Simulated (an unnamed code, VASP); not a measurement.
# Sn: VASP beside the unnamed code, part 2 of 2

Wanted: the spread between two codes on one cell, functional and k mesh.

VASP 6.6.1 and the unnamed code.

So far: Set-up; VASP: single point, PBE.

## Step 3: unnamed code: single point, PBE

Level of this step: the unnamed code beside VASP: Kohn-Sham DFT, plane waves, PBE (unnamed code).

The unnamed code runs on its default PAW (the set named soft_2) files.

The same cell, functional, mesh and smearing now go to the unnamed code, which takes its cutoff from its data sets.

Contents of input.yaml:

```yaml
crystal:
  lattice:
    - [9.1799430761, 0.0, 0.0]
    - [0.0, 6.4912, 0.0]
    - [0.0, 0.0, 23.934671538]
  atoms:
    - { symbol: Sn, position: [0.25, 0.0, 0.34468825] }
    - { symbol: Sn, position: [0.75, 0.0, 0.34468825] }
    - { symbol: Sn, position: [0.5, 0.25, 0.34468825] }
    - { symbol: Sn, position: [0.0, 0.25, 0.34468825] }
    - { symbol: Sn, position: [0.5, 0.4914610716, 0.4447758649] }
    - { symbol: Sn, position: [0.0, 0.4914610716, 0.4447758649] }
    - { symbol: Sn, position: [0.75, 0.7585389284, 0.4447758649] }
    - { symbol: Sn, position: [0.25, 0.7585389284, 0.4447758649] }
    - { symbol: Sn, position: [0.75, 0.9974679437, 0.5455112847] }
    - { symbol: Sn, position: [0.25, 0.9974679437, 0.5455112847] }
    - { symbol: Sn, position: [0.0, 0.2525320563, 0.5455112847] }
    - { symbol: Sn, position: [0.5, 0.2525320563, 0.5455112847] }
hamiltonian:
  xc: pbe
  pseudopotentials: { kind: paw }
kpoints:
  mp_grid: { grid: [2, 3, 1] }
scf:
  occupations: { method: methfessel_paxton, width: 0.1 }
  n_extra_bands: 7
efield:
  axis: 3
  dipole_correction: true
  ramp_width: 0.04
output:
  forces: true
  eigenvalues: true
```

The run is started by

```console
> dft run input.yaml --threads 4 --pin off --max-ram 9216MiB --backend cpu --events-out ev --progress --plain --runs-dir out
```

Numbers of over 12 decimals in the logs are rounded to 6 here.

What it wrote:

```text
scf.n_extra_bands = 7 over 84 filled bands (N_el = 168.0): the run solves 91 bands
Engine: dft, aarch64-unknown-linux-gnu
Pseudopotentials: kind: paw
Pseudopotential: Sn, paw, valence charge 14, recommended cutoff 420 eV (normal), Sn.paw
Functional definition: PBE
  parameter kappa = 0.804
  parameter beta = 0.066725
  exchange = pbe_x(kappa = kappa, mu = beta*pi^2/3)
  correlation = pbe_c(beta = beta)
Crystal: 12 atoms, lattice volume = 1426.239 Å³
Basis set: ecut = 420 eV, 27845 PW (Γ), exchange–correlation on 128×90×320 points (8 copies of the dense FFT grid, shifted against one another)
Bands: 91, of which v1, the nominal top of the filled ones, is band 84 counted from 1 (83 counted from 0)
Symmetry: 8 space group operations
Space group: Pma2 (ITA 28), of the structure as read, at distance tolerance 1.1e-4 Å
k-points: 4 of 6
Non-local potential: Sn, projectors of the file, l = 0: 2, l = 1: 2, l = 2: 2, l = 3: 2
PAW form: soft (Blöchl's): semilocal exchange-correlation on the pseudo side does not see the compensation charge
PAW one-centre angular grid: Sn, 590 points (default); XC on 64 Gauss nodes
Initial density: superposition of atomic densities (neutral atoms: chi_scale 0, normalization atom), corrected by the library's trained network
Initial wavefunctions: pseudopotential atomic-orbital guess
Functional: x = pbe(κ = 0.804, μ = 0.219515), c = pbe(β = 0.066725)
SCF iter   1: F=—  HF=-72285.083577 eV  |F-HF|=—  |Δ(HF+E_count)|=         —  Δρ=1.28e-3  dr2=6.64e-2  ethr=1.77e-3  p=-0.000 e·Å  D=-3.62e-5 V/Å  ΔV_dip=0.00 eV  dr2_dipole=4.51e-4  V_vac-E_F(+/−)=4.27/4.27 eV  ⟨swp⟩=7.0  Hψ=1474  notcnv=0
efield: sawtooth ramp at fractional position 0.9251 (placed from the atoms, in the widest stretch of the axis that holds none; the zero of the levels goes with the place), width 0.0400; the density the first Hamiltonian is built on has a dipole p = -0.000 e·Å; the dipole correction subtracts the counter field D = -3.62e-5 V/Å, which shifts the + side's vacuum level by +0.00 eV against the − side's; the planar-averaged density in the ramp window peaks in size at 1.4e-6 e/Å³
preconditioner: auto → LDOS  [insulator: Δε(μ)=0.125 eV  Ē_g=5.159 eV  σ=0.100 eV  W_gap=0.80  n_scr=160 (ndim 8)  ℏωp=6.8 eV  f_vac=0.646  D(μ)=8.49/eV (n_scr^D=22)  ε∞_Penn≈2.7  β→1.0]
SCF iter   2: F=—  HF=-72285.086184 eV  |F-HF|=—  |Δ(HF+E_count)|=   2.61e-3  S|Δr|=    0.00e0  Δρ=7.02e-4  dr2=1.80e-2  ethr=3.95e-5  p=-0.003 e·Å  D=-3.44e-4 V/Å  ΔV_dip=0.01 eV  dr2_dipole=1.11e-4  V_vac-E_F(+/−)=4.23/4.22 eV  ⟨swp⟩=2.5  Hψ=736  notcnv=0  defer=1
SCF iter   3: F=—  HF=-72285.083101 eV  |F-HF|=—  |Δ(HF+E_count)|=   3.08e-3  S|Δr|=    0.00e0  Δρ=2.49e-4  dr2=1.68e-3  ethr=1.07e-5  p=-0.002 e·Å  D=-2.43e-4 V/Å  ΔV_dip=0.01 eV  dr2_dipole=8.64e-6  V_vac-E_F(+/−)=4.23/4.23 eV  ⟨swp⟩=2.0  Hψ=685  notcnv=0  defer=1
SCF iter   4: F=—  HF=-72285.082900 eV  |F-HF|=—  |Δ(HF+E_count)|=   2.01e-4  S|Δr|=    0.00e0  Δρ=7.14e-5  dr2=1.52e-4  ethr=1.00e-6  p=-0.002 e·Å  D=-2.63e-4 V/Å  ΔV_dip=0.01 eV  dr2_dipole=2.07e-8  V_vac-E_F(+/−)=4.23/4.22 eV  ⟨swp⟩=2.0  Hψ=700  notcnv=0  defer=1
SCF iter   5: F=—  HF=-72285.082970 eV  |F-HF|=—  |Δ(HF+E_count)|=   7.00e-5  S|Δr|=    0.00e0  Δρ=2.98e-5  dr2=3.79e-5  ethr=9.04e-8  p=-0.002 e·Å  D=-2.67e-4 V/Å  ΔV_dip=0.01 eV  dr2_dipole=3.50e-9  V_vac-E_F(+/−)=4.22/4.22 eV  ⟨swp⟩=2.0  Hψ=700  notcnv=0  defer=1
SCF iter   6: F=—  HF=-72285.082999 eV  |F-HF|=—  |Δ(HF+E_count)|=   2.94e-5  S|Δr|=    0.00e0  Δρ=9.45e-6  dr2=2.02e-6  ethr=2.26e-8  p=-0.002 e·Å  D=-2.67e-4 V/Å  ΔV_dip=0.01 eV  dr2_dipole=1.97e-8  V_vac-E_F(+/−)=4.22/4.22 eV  ⟨swp⟩=2.0  Hψ=703  notcnv=0  defer=1
SCF iter   7: F=-72285.083000 eV  HF=-72285.083000 eV  |F-HF|=2.36e-7  |Δ(HF+E_count)|=   5.19e-7  S|Δr|=    0.00e0  Δρ=2.10e-6  dr2=9.82e-8  ethr=5.95e-11  p=-0.002 e·Å  D=-2.66e-4 V/Å  ΔV_dip=0.01 eV  dr2_dipole=1.93e-10  V_vac-E_F(+/−)=4.22/4.22 eV  ⟨swp⟩=8.2  Hψ=1923  notcnv=0
SCF 1 converged in 7 iterations: F = -72285.083000 eV  dr2 = 9.82e-8
  greatest PAW one-centre occupation: 0.991 electrons in one spin orbital (limit 2), on the Sn atom at site 9 (counted from 0), in its partial waves of l = 2
SCF converged after 7 iterations
Stability not checked: this state was not tested for a lower state beside it, because cold or Methfessel-Paxton smearing, or corrected tetrahedra, fill the levels in a way that the test cannot read (fill_not_monotonic; see scf.lower_state_search)
Free energy (F): -72285.083000 eV
Harris-Foulkes:  -72285.083000 eV  (|F-HF|=2.36e-7)
Internal energy: -72285.083570 eV  (E = F + TS)
E sigma→0 (E₀):  -72285.083142 eV
Entropy (-TS):   0.000569 eV (0.047 meV/atom)
Fermi energy:    -0.808811 eV
Dipole field:    D = -0.000273 V/Å  (p = -0.002152 e·Å, saw-weighted, corrected)
Work function:   Φ+ = 4.2230 eV   Φ− = 4.2165 eV
Levels:          The Fermi level and band energies are counted from a zero that moves with the ramp; work functions are not
--- Per-component energies (eV) ---
  E_band       = -2892.304179
  E_kinetic    = 2232.831064
  E_local      = -100908.813168  (includes V_loc(G=0)·N_el)
  E_nonlocal   = -387.949792
  E_hartree    = 50787.644362
  E_xc         = -4581.004872
  E_vxc        = -1138.978769  (∫ρ·V_xc dr)
  E_paw        = -49636.153611  (= ΣΔE_a)
  E_vpaw       = -4264.647446  (= ΣTr[D̂ρ^β])
  E_aug_tail   = -0.000005  (compensation charges beyond the density's cutoff)
  E_efield     = 0.000000  (sawtooth field / dipole correction)
  E_vefield    = -0.000118  (∫n·V_field dr)
  E_ewald      = 30208.362453
  E_smearing   = 0.000569  (= −TS)
  E_closure    = -0.000000  (closes the sum)
  Σ components = -72285.083000   (vs F -72285.083000, Δ=0.00e0)
--- Forces (eV/Å), atoms counted from 1 ---
  atom   1  Sn     0.00000000    -0.08748282    -0.02280395
  atom   2  Sn     0.00000000    -0.08748282    -0.02280395
  atom   3  Sn     0.00000000     0.08748282    -0.02280395
  atom   4  Sn     0.00000000     0.08748282    -0.02280395
  atom   5  Sn    -0.00000000     0.00570048     0.01553996
  atom   6  Sn     0.00000000     0.00570048     0.01553996
  atom   7  Sn     0.00000000    -0.00570048     0.01553996
  atom   8  Sn    -0.00000000    -0.00570048     0.01553996
  atom   9  Sn    -0.00000000     0.01426586     0.00726570
  atom  10  Sn    -0.00000000     0.01426586     0.00726570
  atom  11  Sn     0.00000000    -0.01426586     0.00726570
  atom  12  Sn    -0.00000000    -0.01426586     0.00726570
  max |Σ_I F_I| component: 6.84e-6 eV/Å
--- Band table (eV) ---
  k-point 0: bands = [... 80 lower, -1.4619, -1.4619, -1.3164, -0.7539, -0.6963, -0.6963, -0.4473, 0.2930, ... 3 higher]
  k-point 1: bands = [... 80 lower, -1.5514, -1.5514, -1.3435, -1.0608, -0.6074, -0.6074, -0.5028, -0.3893, ... 3 higher]
  k-point 2: bands = [... 80 lower, -1.3430, -1.3430, -1.1303, -1.1303, -1.0245, -1.0245, 0.0225, 0.0225, ... 3 higher]
  k-point 3: bands = [... 80 lower, -1.7209, -1.7209, -0.8435, -0.8435, -0.6627, -0.6627, -0.3820, -0.3820, ... 3 higher]
```

Run time: 22 s. Hardware: 4 threads of Arm Neoverse V1, shared host; peak memory 2.3 GiB.

Reading the cycles: dr2 is the Hartree energy of the density residual (eV), the measure of convergence; HF is the Harris–Foulkes estimate of the energy, which meets the free energy F at convergence.

## Step 4: Differences

Known differences besides the PAW data sets themselves: the data sets hold 168 valence electrons in the unnamed code (default PAW (the set named soft_2) files) and 48 in VASP; the cutoff is 420 eV in the unnamed code and 400 eV in VASP (PREC = Normal, projectors in real space); VASP leaves aspherical gradient terms in its spheres out (LASPH is not set), the unnamed code keeps them. Total energies have different zeros and are not compared.

The two programs side by side:

```
                                   quantity  unnamed  VASP  difference
 work function, lower of the two faces (eV)    4.22  4.21        0.00
work function, higher of the two faces (eV)    4.22  4.22        0.00
```

Forces on 10 of the 12 atoms, picked by the larger force of the two programs (eV/Å; atoms numbered as in POSCAR):

```
atom        unnamed x, y, z           VASP x, y, z
 Sn1  0.000, -0.087, -0.023  0.000, -0.089, -0.019
 Sn2  0.000, -0.087, -0.023  0.000, -0.089, -0.019
 Sn3   0.000, 0.087, -0.023   0.000, 0.089, -0.019
 Sn4   0.000, 0.087, -0.023   0.000, 0.089, -0.019
 Sn5    0.000, 0.006, 0.016    0.000, 0.002, 0.016
 Sn6    0.000, 0.006, 0.016    0.000, 0.002, 0.016
 Sn7   0.000, -0.006, 0.016   0.000, -0.002, 0.016
 Sn8   0.000, -0.006, 0.016   0.000, -0.002, 0.016
 Sn9    0.000, 0.014, 0.007    0.000, 0.012, 0.003
Sn10    0.000, 0.014, 0.007    0.000, 0.012, 0.003
```

The forces differ by 2.5 meV/Å r.m.s., which is 8.2 % of the r.m.s. force of 0.03 eV/Å (both taken over all components).

## Step 5: Summary of results

```
r.m.s. force difference (single point, PBE) : 2.5 meV/Å
```

In words: The r.m.s. force difference is 2.5 meV/Å (single point, PBE), within the 12 meV/Å picked in this series as the mark of a large difference. Differences of this kind measure data sets and numerical settings, not the functional's error against experiment.

[Lines on the potential files, build, host, timing and source positions are cut from VASP's logs without a mark.]

[Logs are printed without paths, hosts, clocks, repeated set-up lines and the standing remarks that a program may print on its own settings, such as how far it seeks lower states.]

[Hosts, paths, dates, database ids (printed as entryN), source tags and the programs' standing remarks are cut or masked in the printed files.]
